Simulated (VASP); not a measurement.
Here is a VASP 6.6.1 calculation.

Contents of INCAR:

```
ALGO = Fast
DIPOL = 0.5 0.5 0.500
EDIFF = 1E-6
EDIFFG = -0.01
ENCUT = 520
GGA = RP
IBRION = 2
IDIPOL = 3
ISIF = 2
ISMEAR = 0
LASPH = True
LCHARG = False
LDIPOL = True
LREAL = False
LWAVE = False
NELM = 80
NSW = 40
PREC = Accurate
SIGMA = 0.05
```

File KPOINTS:

```
k-points
0
Gamma
  11 11 1
```

Contents of POSCAR:

```
MoPd3
1.0
    2.7958562758      0.0000000000      0.0000000000
   -1.3979281379      2.4212825602      0.0000000000
    0.0000000000      0.0000000000     30.8679112449
Pd Mo
6 2
Selective dynamics
Direct
    0.3333333333      0.6666666667      0.2429707647  F F F
    0.0000000000      0.0000000000      0.3870235846  F F F
    0.3333333334      0.6666666667      0.4625543181  F F F
    0.6666666667      0.3333333333      0.5374456819  T T T
    0.0000000000      0.0000000000      0.6129764154  T T T
    0.6666666667      0.3333333333      0.7570292353  T T T
    0.6666666667      0.3333333333      0.3149971747  F F F
    0.3333333334      0.6666666667      0.6850028253  T T T
```

Potentials or basis: VASP PAW PBE potentials, release 64 (Pd, Mo_sv).

Launch:

```bash
$ cat potpaw_PBE.64/Pd/POTCAR potpaw_PBE.64/Mo_sv/POTCAR > POTCAR
$ mpirun -np 1 vasp_std > vasp.out
```

Problem. Estimate the band gap on the k mesh.

Solution. None (metal or under the smearing width).

Problem. Predict the energy gained by relaxing.

Solution. 0.7 meV/atom.

Final structure:
```cif
data_structure
_symmetry_space_group_name_H-M 'P 1'
_symmetry_Int_Tables_number 1
_cell_length_a 2.7959
_cell_length_b 2.7959
_cell_length_c 30.8679
_cell_angle_alpha 90.000
_cell_angle_beta 90.000
_cell_angle_gamma 120.000
_cell_volume 208.96
loop_
_atom_site_label
_atom_site_type_symbol
_atom_site_fract_x
_atom_site_fract_y
_atom_site_fract_z
_atom_site_occupancy
Pd1 Pd 0.33333 0.66667 0.24297 1
Pd2 Pd 0.00000 0.00000 0.38702 1
Pd3 Pd 0.33333 0.66667 0.46255 1
Pd4 Pd 0.66667 0.33333 0.53879 1
Pd5 Pd 0.00000 0.00000 0.61520 1
Pd6 Pd 0.66667 0.33333 0.75958 1
Mo1 Mo 0.66667 0.33333 0.31500 1
Mo2 Mo 0.33333 0.66667 0.68713 1
```

Time and hardware: the RPBE relaxation behind this (8 atoms in its input) took 30 min of wall time on one MPI rank of Intel Xeon 6975P-C (Granite Rapids). The host was shared, so the time is rough.
